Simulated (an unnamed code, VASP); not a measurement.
# Cross-check of TiS2 between VASP and the unnamed code

Wanted: the spread between two codes on one cell, functional and k mesh. The cell is taken from a series of runs on this material, whose earlier steps may have relaxed, scaled, displaced or heated it; both programs get it as it stands.

Calculated with the unnamed code; plane waves, with VASP 6.6.1 beside it; PBEsol.

## (1) Set-up

Symmetry: P-3m1, No. 164, trigonal system. The conventional cell has a = 3.352 Å, b = 3.352 Å, c = 5.637 Å, α = 90.00°, β = 90.00°, γ = 120.00°. Nearest to Ti lie 6 S at 2.40 Å. S has 3 Ti at 2.40 Å nearest. Farther neighbours and most contacts between anions are not listed.

## (2) VASP: zone-centre phonons, PBEsol

Second derivatives magnify differences that forces hide, and they need a tight electronic threshold.

Lines of VASP's logs that name or quote its potential files are left out.

The input, INCAR:

```
SYSTEM = TiS2
PREC = Accurate
ENCUT = 500
EDIFF = 1E-08
NELM = 120
ISMEAR = 1
SIGMA = 0.2
LREAL = .FALSE.
ALGO = Normal
GGA = PS
NBANDS = 18
LASPH = .TRUE.
LORBIT = 11
LWAVE = .FALSE.
LCHARG = .FALSE.
ISIF = 2
IBRION = 8
GGA_COMPAT = .FALSE.
KPAR = 2
```

The input, POSCAR:

```
TiS2
1.0
    3.3515940971      0.0000000000      0.0000000000
   -1.6757970485      2.9025656313      0.0000000000
    0.0000000000      0.0000000000      5.6367198041
Ti S
1 2
Direct
    0.0000000000      0.0000000000      0.0000000000
    0.3333333333      0.6666666667      0.2526529796
    0.6666666667      0.3333333333      0.7473470204
```

The input, KPOINTS:

```
Automatic mesh
0
Gamma
15 15 8
0 0 0
```

PAW data sets: Ti_sv and S (PBE family, release 64).

Command:

```console
mpirun -np 2 vasp_std
```

Numbers of over 12 decimals in the logs are rounded to 6 here.

Output:

```text
[banner, memory and clock lines left out]
running    2 mpi-ranks, on    1 nodes
 distrk:  each k-point on    1 cores,    2 groups
 distr:  one band on    1 cores,    1 groups

 POSCAR found type information on POSCAR TiS
 POSCAR found :  2 types and       3 ions
|                                                                             |
|               ----> ADVICE to this user running VASP <----                  |
|                                                                             |
|     You enforced a specific xc type in the INCAR file but a different       |
|     [... a line on the potential file left out ...]
|     I HOPE YOU KNOW WHAT YOU ARE DOING!                                     |
|                                                                             |

 LDA part: xc-table for (Slater+PW92), standard interpolation
 POSCAR, INCAR and KPOINTS ok, starting setup
 FFT: planning ... GRIDC
 FFT: planning ... GRID_SOFT
 FFT: planning ... GRID
 WAVECAR not read
 entering main loop
       N       E                     dE             d eps       ncg     rms          rms(c)
DAV:   1     0.204972158116E+03    0.20497E+03   -0.11453E+04  6920   0.132E+03
DAV:   2    -0.350598669028E+01   -0.20848E+03   -0.20283E+03  7284   0.346E+02
DAV:   3    -0.238995288243E+02   -0.20394E+02   -0.19827E+02  9902   0.102E+02
DAV:   4    -0.246465855066E+02   -0.74706E+00   -0.74559E+00  9116   0.186E+01
DAV:   5    -0.246724872057E+02   -0.25902E-01   -0.25895E-01 10248   0.319E+00    0.151E+01
DAV:   6    -0.221526419146E+02    0.25198E+01   -0.28183E+01  8296   0.465E+01    0.103E+01
DAV:   7    -0.214004056626E+02    0.75224E+00   -0.14737E+01  8638   0.292E+01    0.585E+00
DAV:   8    -0.211825885467E+02    0.21782E+00   -0.26475E+00  8020   0.137E+01    0.241E+00
DAV:   9    -0.211366523483E+02    0.45936E-01   -0.33751E-01  8356   0.480E+00    0.662E-01
DAV:  10    -0.211368216009E+02   -0.16925E-03   -0.17624E-02  8060   0.114E+00    0.313E-01
DAV:  11    -0.211380164049E+02   -0.11948E-02   -0.81433E-03  9874   0.681E-01    0.321E-01
DAV:  12    -0.211368045795E+02    0.12118E-02   -0.40336E-03  9274   0.472E-01    0.969E-02
DAV:  13    -0.211367768740E+02    0.27706E-04   -0.27137E-04  8404   0.126E-01    0.434E-02
DAV:  14    -0.211367655310E+02    0.11343E-04   -0.53856E-05  8354   0.435E-02    0.828E-03
DAV:  15    -0.211367653219E+02    0.20909E-06   -0.24225E-06 10114   0.101E-02    0.491E-03
DAV:  16    -0.211367652516E+02    0.70317E-07   -0.58296E-07  7692   0.473E-03    0.192E-03
DAV:  17    -0.211367652965E+02   -0.44896E-07   -0.96533E-08  9180   0.164E-03    0.126E-03
DAV:  18    -0.211367652712E+02    0.25313E-07   -0.16374E-08  4440   0.945E-04    0.851E-04
DAV:  19    -0.211367652849E+02   -0.13737E-07   -0.30181E-08  5808   0.142E-03    0.148E-04
DAV:  20    -0.211367652889E+02   -0.40045E-08   -0.19185E-09  4112   0.261E-04
   1 F= -.21136765E+02 E0= -.21137405E+02  d E =0.191805E-02
 Linear response reoptimize wavefunctions to high precision
DAV:   1    -0.211367652881E+02    0.79126E-09   -0.20304E-10  4324   0.139E-04
DAV:   2    -0.211367652881E+02   -0.13642E-11   -0.51295E-11  4046   0.542E-05
 Linear response DOF=           4
 Linear response progress:
  Degree of freedom:   1/  4
       N       E                     dE             d eps       ncg     rms          rms(c)
RMM:   1    -0.720791094555E+00   -0.72079E+00    0.12230E+01 17620   0.134E+02
RMM:   2    -0.693091544135E+00    0.27700E-01   -0.28962E-01 30108   0.450E+00    0.245E-01
RMM:   3    -0.690206358939E+00    0.28852E-02   -0.24477E-02 35087   0.103E+00    0.125E-01
RMM:   4    -0.690133347616E+00    0.73011E-04   -0.15290E-02 41325   0.500E-01    0.349E-02
RMM:   5    -0.691274279592E+00   -0.11409E-02   -0.10558E-03 42372   0.174E-01    0.134E-02
RMM:   6    -0.691691213450E+00   -0.41693E-03   -0.33509E-04 44067   0.778E-02    0.472E-03
RMM:   7    -0.691781620662E+00   -0.90407E-04   -0.66774E-05 44313   0.349E-02    0.284E-03
RMM:   8    -0.691867639410E+00   -0.86019E-04   -0.27619E-05 44260   0.184E-02    0.722E-04
RMM:   9    -0.691891740442E+00   -0.24101E-04   -0.15938E-05 46218   0.102E-02    0.266E-04
RMM:  10    -0.691889458371E+00    0.22821E-05   -0.11848E-05 46768   0.604E-03    0.156E-04
RMM:  11    -0.691891753417E+00   -0.22950E-05   -0.93597E-06 46073   0.397E-03    0.101E-04
RMM:  12    -0.691894871542E+00   -0.31181E-05   -0.72942E-06 46315   0.280E-03    0.366E-05
RMM:  13    -0.691895064642E+00   -0.19310E-06   -0.60324E-06 47400   0.210E-03    0.360E-05
RMM:  14    -0.691895362989E+00   -0.29835E-06   -0.45098E-06 47199   0.166E-03    0.508E-05
RMM:  15    -0.691894732926E+00    0.63006E-06   -0.43017E-06 45016   0.138E-03    0.969E-05
RMM:  16    -0.691894977589E+00   -0.24466E-06   -0.36260E-06 44835   0.118E-03    0.876E-05
RMM:  17    -0.691895536422E+00   -0.55883E-06   -0.33728E-06 41546   0.105E-03    0.585E-05
RMM:  18    -0.691895751762E+00   -0.21534E-06   -0.28483E-06 43761   0.929E-04    0.423E-05
RMM:  19    -0.691895737377E+00    0.14385E-07   -0.26050E-06 44984   0.825E-04    0.567E-05
RMM:  20    -0.691896448804E+00   -0.71143E-06   -0.22434E-06 38113   0.774E-04    0.281E-05
RMM:  21    -0.691896295237E+00    0.15357E-06   -0.20302E-06 44541   0.679E-04    0.302E-05
RMM:  22    -0.691896411348E+00   -0.11611E-06   -0.15866E-06 39986   0.621E-04    0.258E-05
RMM:  23    -0.691896478845E+00   -0.67497E-07   -0.18241E-06 45970   0.562E-04    0.311E-05
RMM:  24    -0.691896496703E+00   -0.17858E-07   -0.93316E-07 40364   0.517E-04    0.307E-05
 first order change of Fermi-energy  -0.18409E-03
 force on displaced ion       1 direction 1 :  -3.161   0.000   0.000
 Linear response progress:
  Degree of freedom:   2/  4
       N       E                     dE             d eps       ncg     rms          rms(c)
RMM:   1    -0.780357868579E+00   -0.78036E+00    0.15927E+01  6923   0.136E+02
RMM:   2    -0.751445548921E+00    0.28912E-01   -0.27359E-01 11552   0.413E+00    0.263E-01
RMM:   3    -0.747862040914E+00    0.35835E-02   -0.28839E-02 13582   0.102E+00    0.142E-01
RMM:   4    -0.748033137565E+00   -0.17110E-03   -0.18361E-02 15675   0.479E-01    0.766E-02
RMM:   5    -0.748947213992E+00   -0.91408E-03   -0.96288E-04 16242   0.164E-01    0.304E-02
RMM:   6    -0.749421246377E+00   -0.47403E-03   -0.35354E-04 16210   0.747E-02    0.914E-03
RMM:   7    -0.749573521746E+00   -0.15228E-03   -0.72689E-05 15917   0.356E-02    0.432E-03
RMM:   8    -0.749651668547E+00   -0.78147E-04   -0.48525E-05 16048   0.209E-02    0.167E-03
RMM:   9    -0.749649098338E+00    0.25702E-05   -0.26343E-05 17681   0.126E-02    0.425E-04
RMM:  10    -0.749656735575E+00   -0.76372E-05   -0.20986E-05 17676   0.831E-03    0.286E-04
RMM:  11    -0.749664767133E+00   -0.80316E-05   -0.16059E-05 17447   0.621E-03    0.181E-04
RMM:  12    -0.749667850318E+00   -0.30832E-05   -0.10795E-05 17516   0.486E-03    0.104E-04
RMM:  13    -0.749667635606E+00    0.21471E-06   -0.13431E-05 17916   0.400E-03    0.156E-04
RMM:  14    -0.749667280037E+00    0.35557E-06   -0.93545E-06 17091   0.342E-03    0.410E-04
[...]
RMM:  23    -0.749667588530E+00    0.23927E-07   -0.17993E-06 18024   0.133E-03    0.784E-05
RMM:  24    -0.749667431787E+00    0.15674E-06   -0.21074E-06 16937   0.117E-03    0.819E-05
RMM:  25    -0.749667451437E+00   -0.19651E-07   -0.11379E-06 16041   0.108E-03    0.614E-05
RMM:  26    -0.749667498602E+00   -0.47164E-07   -0.17649E-06 17921   0.974E-04    0.786E-05
RMM:  27    -0.749667512650E+00   -0.14048E-07   -0.23320E-06 18167   0.889E-04    0.987E-05
RMM:  28    -0.749667540984E+00   -0.28334E-07   -0.29101E-06 15459   0.825E-04    0.102E-04
RMM:  29    -0.749667567404E+00   -0.26420E-07   -0.19379E-06 17032   0.754E-04    0.120E-04
RMM:  30    -0.749667582842E+00   -0.15439E-07   -0.19974E-06 18625   0.713E-04    0.108E-04
 first order change of Fermi-energy   0.33419E-03
 force on displaced ion       1 direction 3 :  -0.000   0.000 -14.270
 Linear response progress:
  Degree of freedom:   3/  4
       N       E                     dE             d eps       ncg     rms          rms(c)
RMM:   1    -0.115408340269E+00   -0.11541E+00   -0.17272E-01 79923   0.197E+00
RMM:   2    -0.982087501862E-01    0.17200E-01   -0.97272E-03 61749   0.627E-01    0.111E-01
RMM:   3    -0.987210564810E-01   -0.51231E-03   -0.12840E-03 68768   0.206E-01    0.516E-02
RMM:   4    -0.992349173656E-01   -0.51386E-03   -0.58096E-04 77243   0.107E-01    0.178E-02
RMM:   5    -0.993471373364E-01   -0.11222E-03   -0.13011E-04 82908   0.441E-02    0.102E-02
RMM:   6    -0.993515630229E-01   -0.44257E-05   -0.22836E-05 82452   0.184E-02    0.216E-03
RMM:   7    -0.993556509443E-01   -0.40879E-05   -0.20448E-05 82515   0.843E-03    0.117E-03
RMM:   8    -0.993572165381E-01   -0.15656E-05    0.62593E-08 82689   0.426E-03    0.830E-04
RMM:   9    -0.993602011951E-01   -0.29847E-05   -0.83795E-06 84690   0.232E-03    0.318E-04
RMM:  10    -0.993583014945E-01    0.18997E-05    0.10978E-06 85060   0.125E-03    0.202E-04
RMM:  11    -0.993586663139E-01   -0.36482E-06   -0.51148E-06 85764   0.714E-04    0.743E-05
RMM:  12    -0.993585233988E-01    0.14292E-06   -0.32495E-07 86817   0.404E-04    0.277E-05
RMM:  13    -0.993586751104E-01   -0.15171E-06   -0.14370E-06 86271   0.248E-04    0.153E-05
RMM:  14    -0.993587041337E-01   -0.29023E-07    0.72727E-08 87131   0.166E-04    0.814E-06
RMM:  15    -0.993587276389E-01   -0.23505E-07   -0.39375E-07 86859   0.122E-04    0.231E-06
RMM:  16    -0.993587472477E-01   -0.19609E-07    0.22959E-08 87586   0.979E-05    0.786E-07
RMM:  17    -0.993587454132E-01    0.18345E-08   -0.15560E-07 85028   0.848E-05    0.765E-07
RMM:  18    -0.993587497234E-01   -0.43102E-08    0.22297E-08 83594   0.780E-05    0.494E-07
 first order change of Fermi-energy   0.36114E-04
 force on displaced ion       2 direction 1 :  -4.251   0.001   0.001
 Linear response progress:
  Degree of freedom:   4/  4
       N       E                     dE             d eps       ncg     rms          rms(c)
RMM:   1    -0.145263353815E+00   -0.14526E+00   -0.16747E-01 17009   0.208E+00
RMM:   2    -0.126086716956E+00    0.19177E-01   -0.92716E-03 13804   0.603E-01    0.176E-01
RMM:   3    -0.126479681624E+00   -0.39296E-03   -0.12807E-03 13135   0.252E-01    0.128E-01
RMM:   4    -0.126588182562E+00   -0.10850E-03   -0.72072E-04 14119   0.187E-01    0.670E-02
RMM:   5    -0.126809812916E+00   -0.22163E-03   -0.26770E-04 15467   0.830E-02    0.259E-02
RMM:   6    -0.126877578387E+00   -0.67765E-04   -0.78896E-05 17382   0.413E-02    0.125E-02
RMM:   7    -0.126861217274E+00    0.16361E-04   -0.17434E-05 15395   0.214E-02    0.254E-03
RMM:   8    -0.126867937031E+00   -0.67198E-05   -0.28349E-05 17498   0.100E-02    0.265E-03
RMM:   9    -0.126870714172E+00   -0.27771E-05    0.13240E-06 17250   0.457E-03    0.200E-03
RMM:  10    -0.126872206317E+00   -0.14921E-05   -0.57619E-06 16466   0.302E-03    0.671E-04
RMM:  11    -0.126871359510E+00    0.84681E-06    0.14940E-06 16968   0.151E-03    0.822E-04
RMM:  12    -0.126871627774E+00   -0.26826E-06   -0.30801E-06 16195   0.101E-03    0.376E-04
RMM:  13    -0.126871532118E+00    0.95656E-07   -0.68464E-07 17562   0.536E-04    0.240E-04
RMM:  14    -0.126871511333E+00    0.20785E-07   -0.13029E-06 17770   0.311E-04    0.961E-05
RMM:  15    -0.126871452641E+00    0.58692E-07   -0.66727E-07 17512   0.186E-04    0.452E-05
RMM:  16    -0.126871486618E+00   -0.33977E-07   -0.34810E-07 18138   0.124E-04    0.385E-05
RMM:  17    -0.126871475462E+00    0.11156E-07   -0.94352E-08 17015   0.104E-04    0.934E-06
RMM:  18    -0.126871474096E+00    0.13660E-08   -0.87565E-08 17809   0.850E-05    0.452E-06
 first order change of Fermi-energy  -0.43626E-01
 force on displaced ion       2 direction 3 :  -0.000   0.000 -10.077
 Linear response finished
```

Hardware: 2 MPI ranks of AMD EPYC 9R14 (Zen 4), shared host.

Parts of OUTCAR (step 2):

```text
ion  position               nearest neighbor table
   1  0.000  0.000  0.000-   2 2.40   3 2.40   3 2.40   2 2.40   3 2.40   2 2.40
   2  0.333  0.667  0.253-   1 2.40   1 2.40   1 2.40
   3  0.667  0.333  0.747-   1 2.40   1 2.40   1 2.40

  LATTYP: Found a hexagonal cell.
 ALAT       =     3.3515940971
 C/A-ratio  =     1.6818026410

 Subroutine GETGRP returns: Found 12 space group operations
 (whereof 12 operations were pure point group operations)

The static configuration has the point symmetry D_3d.

 Found    192 irreducible k-points:

   k-points           NKPTS =    192   k-points in BZ     NKDIM =    192   number of bands    NBANDS=     18

   dimension x,y,z NGX =    24 NGY =   24 NGZ =   42
   dimension x,y,z NGXF=    48 NGYF=   48 NGZF=   84

   ENCUT  =  500.0 eV  36.75 Ry    6.06 a.u.   6.11  6.11 10.28*2*pi/ulx,y,z

   NELECT =      24.0000    total number of electrons

 k-points in reciprocal lattice and weights: Automatic mesh
   0.00000000  0.00000000  0.00000000       0.001
   0.06666667  0.00000000  0.00000000       0.003
   0.13333333 -0.00000000  0.00000000       0.003
   0.20000000  0.00000000  0.00000000       0.003
   0.26666667 -0.00000000  0.00000000       0.003
   0.33333333  0.00000000  0.00000000       0.003
   0.40000000 -0.00000000  0.00000000       0.003
   0.46666667  0.00000000  0.00000000       0.003
   0.06666667  0.06666667  0.00000000       0.003
[...]
0.33333333  0.26666667  0.50000000       0.007
   0.33333333  0.33333333  0.50000000       0.001

 average (electrostatic) potential at core
       1 -75.4637       2 -85.3536       3 -85.3536

  Total       -0.0064262     -0.0064262      0.0221299     -0.0000000     -0.0000000      0.0000000
  in kB       -0.1877609     -0.1877609      0.6465908     -0.0000000     -0.0000000      0.0000000
  external PRESSURE =       0.0903563 kB  Pullay stress =       0.0000000 kB

  energy-cutoff  :      500.00
  volume of cell :       54.84
      direct lattice vectors                 reciprocal lattice vectors
     3.351594097  0.000000000  0.000000000     0.298365486  0.172261393  0.000000000
    -1.675797048  2.902565631  0.000000000     0.000000000  0.344522787  0.000000000
     0.000000000  0.000000000  5.636719804     0.000000000  0.000000000  0.177408144

 POSITION                                       TOTAL-FORCE (eV/Angst)
 -----------------------------------------------------------------------------------
      0.00000      0.00000      0.00000         0.000000      0.000000      0.000000
     -0.00000      1.93504      1.42413         0.000000     -0.000000      0.010966
      1.67580      0.96752      4.21259        -0.000000      0.000000     -0.010966
 -----------------------------------------------------------------------------------
    total drift:                               -0.000000      0.000000      0.000000

 Eigenvectors and eigenvalues of the dynamical matrix
 ----------------------------------------------------

   1 f  =   11.274597 THz    70.840384 2PiTHz  376.080084 cm-1    46.627967 meV
             X         Y         Z           dx          dy          dz
      0.000000  0.000000  0.000000     0.000000    0.000000   -0.756990
     -0.000000  1.935044  1.424134     0.000000    0.000000    0.462042
      1.675797  0.967522  4.212586    -0.000000   -0.000000    0.462042

   2 f  =    9.967000 THz    62.624507 2PiTHz  332.463331 cm-1    41.220181 meV
             X         Y         Z           dx          dy          dz
      0.000000  0.000000  0.000000     0.000000    0.000000    0.000000
     -0.000000  1.935044  1.424134     0.000000    0.000000    0.707107
      1.675797  0.967522  4.212586    -0.000000   -0.000000   -0.707107

   3 f  =    7.272244 THz    45.692855 2PiTHz  242.575943 cm-1    30.075570 meV
             X         Y         Z           dx          dy          dz
      0.000000  0.000000  0.000000    -0.000000   -0.000000   -0.000000
     -0.000000  1.935044  1.424134     0.316512    0.632313   -0.000000
      1.675797  0.967522  4.212586    -0.316512   -0.632313   -0.000000

   4 f  =    7.272244 THz    45.692855 2PiTHz  242.575943 cm-1    30.075570 meV
             X         Y         Z           dx          dy          dz
      0.000000  0.000000  0.000000    -0.000000    0.000000    0.000000
     -0.000000  1.935044  1.424134     0.632313   -0.316512    0.000000
      1.675797  0.967522  4.212586    -0.632313    0.316512    0.000000

   5 f  =    5.295875 THz    33.274965 2PiTHz  176.651379 cm-1    21.901970 meV
             X         Y         Z           dx          dy          dz
      0.000000  0.000000  0.000000     0.339515    0.678283   -0.000000
     -0.000000  1.935044  1.424134    -0.206255   -0.412056   -0.000000
      1.675797  0.967522  4.212586    -0.206255   -0.412056   -0.000000

   6 f  =    5.295875 THz    33.274965 2PiTHz  176.651379 cm-1    21.901970 meV
             X         Y         Z           dx          dy          dz
      0.000000  0.000000  0.000000     0.678283   -0.339515    0.000000
     -0.000000  1.935044  1.424134    -0.412056    0.206255    0.000000
      1.675797  0.967522  4.212586    -0.412056    0.206255    0.000000

   7 f/i=    0.005557 THz     0.034918 2PiTHz    0.185376 cm-1     0.022984 meV
             X         Y         Z           dx          dy          dz
      0.000000  0.000000  0.000000     0.000000   -0.000000   -0.653427
     -0.000000  1.935044  1.424134     0.000000   -0.000000   -0.535273
      1.675797  0.967522  4.212586     0.000000   -0.000000   -0.535273

   8 f/i=    0.014951 THz     0.093942 2PiTHz    0.498724 cm-1     0.061834 meV
             X         Y         Z           dx          dy          dz
      0.000000  0.000000  0.000000    -0.623023   -0.191061   -0.000000
     -0.000000  1.935044  1.424134    -0.512777   -0.157253   -0.000000
      1.675797  0.967522  4.212586    -0.512777   -0.157253   -0.000000

   9 f/i=    0.014951 THz     0.093942 2PiTHz    0.498724 cm-1     0.061834 meV
             X         Y         Z           dx          dy          dz
      0.000000  0.000000  0.000000     0.191061   -0.623023    0.000000
     -0.000000  1.935044  1.424134     0.157253   -0.512777    0.000000
      1.675797  0.967522  4.212586     0.157253   -0.512777    0.000000

 ELASTIC MODULI CONTR FROM IONIC RELAXATION (kBar)
 Direction    XX          YY          ZZ          XY          YZ          ZX
 --------------------------------------------------------------------------------
 XX        -423.9755   -297.5055   -688.5281     -0.0000    222.9175      0.0000
 YY        -297.5055   -423.9755   -688.5281     -0.0000   -222.9175     -0.0000
 ZZ        -688.5281   -688.5281  -1314.1607     -0.0000     -0.0000     -0.0000
 XY          -0.0000     -0.0000     -0.0000    -63.2350     -0.0000    196.5688
 YZ         222.9175   -222.9175     -0.0000     -0.0000   -785.8339     -0.0000
 ZX           0.0000     -0.0000     -0.0000    196.5688     -0.0000   -611.0426
 --------------------------------------------------------------------------------
```

[end of part 1 of 2]

[Lines on the potential files, build, host, timing and source positions are cut from VASP's logs without a mark.]

[Logs are printed without paths, hosts, clocks, repeated set-up lines and the standing remarks that a program may print on its own settings, such as how far it seeks lower states.]

[Hosts, paths, dates, database ids (printed as entryN), source tags and the programs' standing remarks are cut or masked in the printed files.]

[VASP runs that did not converge can be left out without a line of their own.]
